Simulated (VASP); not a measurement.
**ZrBrN under changes of volume**

One of the cells (22.870 Å³/atom); the others are scaled copies at fixed shape and fractional positions:

```
Zr Br N
1.0
     3.64371    0.00000    0.00000
     0.00000    4.14657    0.00000
     0.00000    0.00000    9.08214
Zr Br N
2 2 2
Direct
  0.50000 0.00000 0.90199
  0.00000 0.50000 0.09801
  0.50000 0.50000 0.32986
  0.00000 0.00000 0.67014
  0.50000 0.50000 0.96949
  0.00000 0.00000 0.03051
```

The cell is a database's computed one.

- Program: VASP 6.6.1
- Functional: PBEsol
- Potentials or basis: VASP PAW PBE potentials, release 64 (Zr_sv, Br, N)
- Cutoff: 520 eV
- k mesh: 7 × 7 × 3
- Occupations: fermi-dirac, width 0.05 eV
- Spin: no spin polarisation

```csv
volume (Å³/atom),energy over the lowest point (meV/atom),pressure (GPa),gap on the mesh (eV),largest force (eV/Å)
21.076,13.72,4.9,1.76,0.505
21.525,3.48,2.3,1.76,0.252
21.973,0.00,0.1,1.75,0.041
22.870,10.71,-3.9,1.74,0.400
23.319,23.74,-5.5,1.73,0.586
23.767,?,?,?,?
```

Q: What does the run at 23.767 Å³/atom give?

A: Energy over the lowest point 41.22 meV/atom; pressure -7.0 GPa; gap on the mesh 1.73 eV; largest force 0.759 eV/Å.

Worked out: A Birch-Murnaghan fit of order 3 (a polynomial in V^(-2/3)) to the other rows has its minimum at 22.00 Å³/atom with B0 = V·E''(V) = 106 GPa and B' = 4.2 at fixed shape and positions, which overstates the stiffness. It gives 41.18 meV/atom at 23.767 Å³/atom, against the run's 41.22, and -dE/dV = -7.0 GPa, against -7.0. 

Energies are extrapolated to zero smearing.

Caveats: the PAW data sets were made with another functional, which shifts forces and pressure a little; an odd mesh through Γ misses points on the zone boundary, where band edges often lie; this functional lacks dispersion, which binds the layers, so the pressure and a relaxed spacing across them are unreliable. Spin-orbit coupling on Br, Zr is left out.

Cost: 6 timed runs behind this (PBEsol equation of state; inputs of 6 atoms) needed 91 s to 1.8 min of wall time each (median 1.7 min), on 2 MPI ranks of Intel Xeon Platinum 8375C (Ice Lake). Launch command: `mpirun -np 2 vasp_std > vasp.out`. The hosts were shared with other jobs.
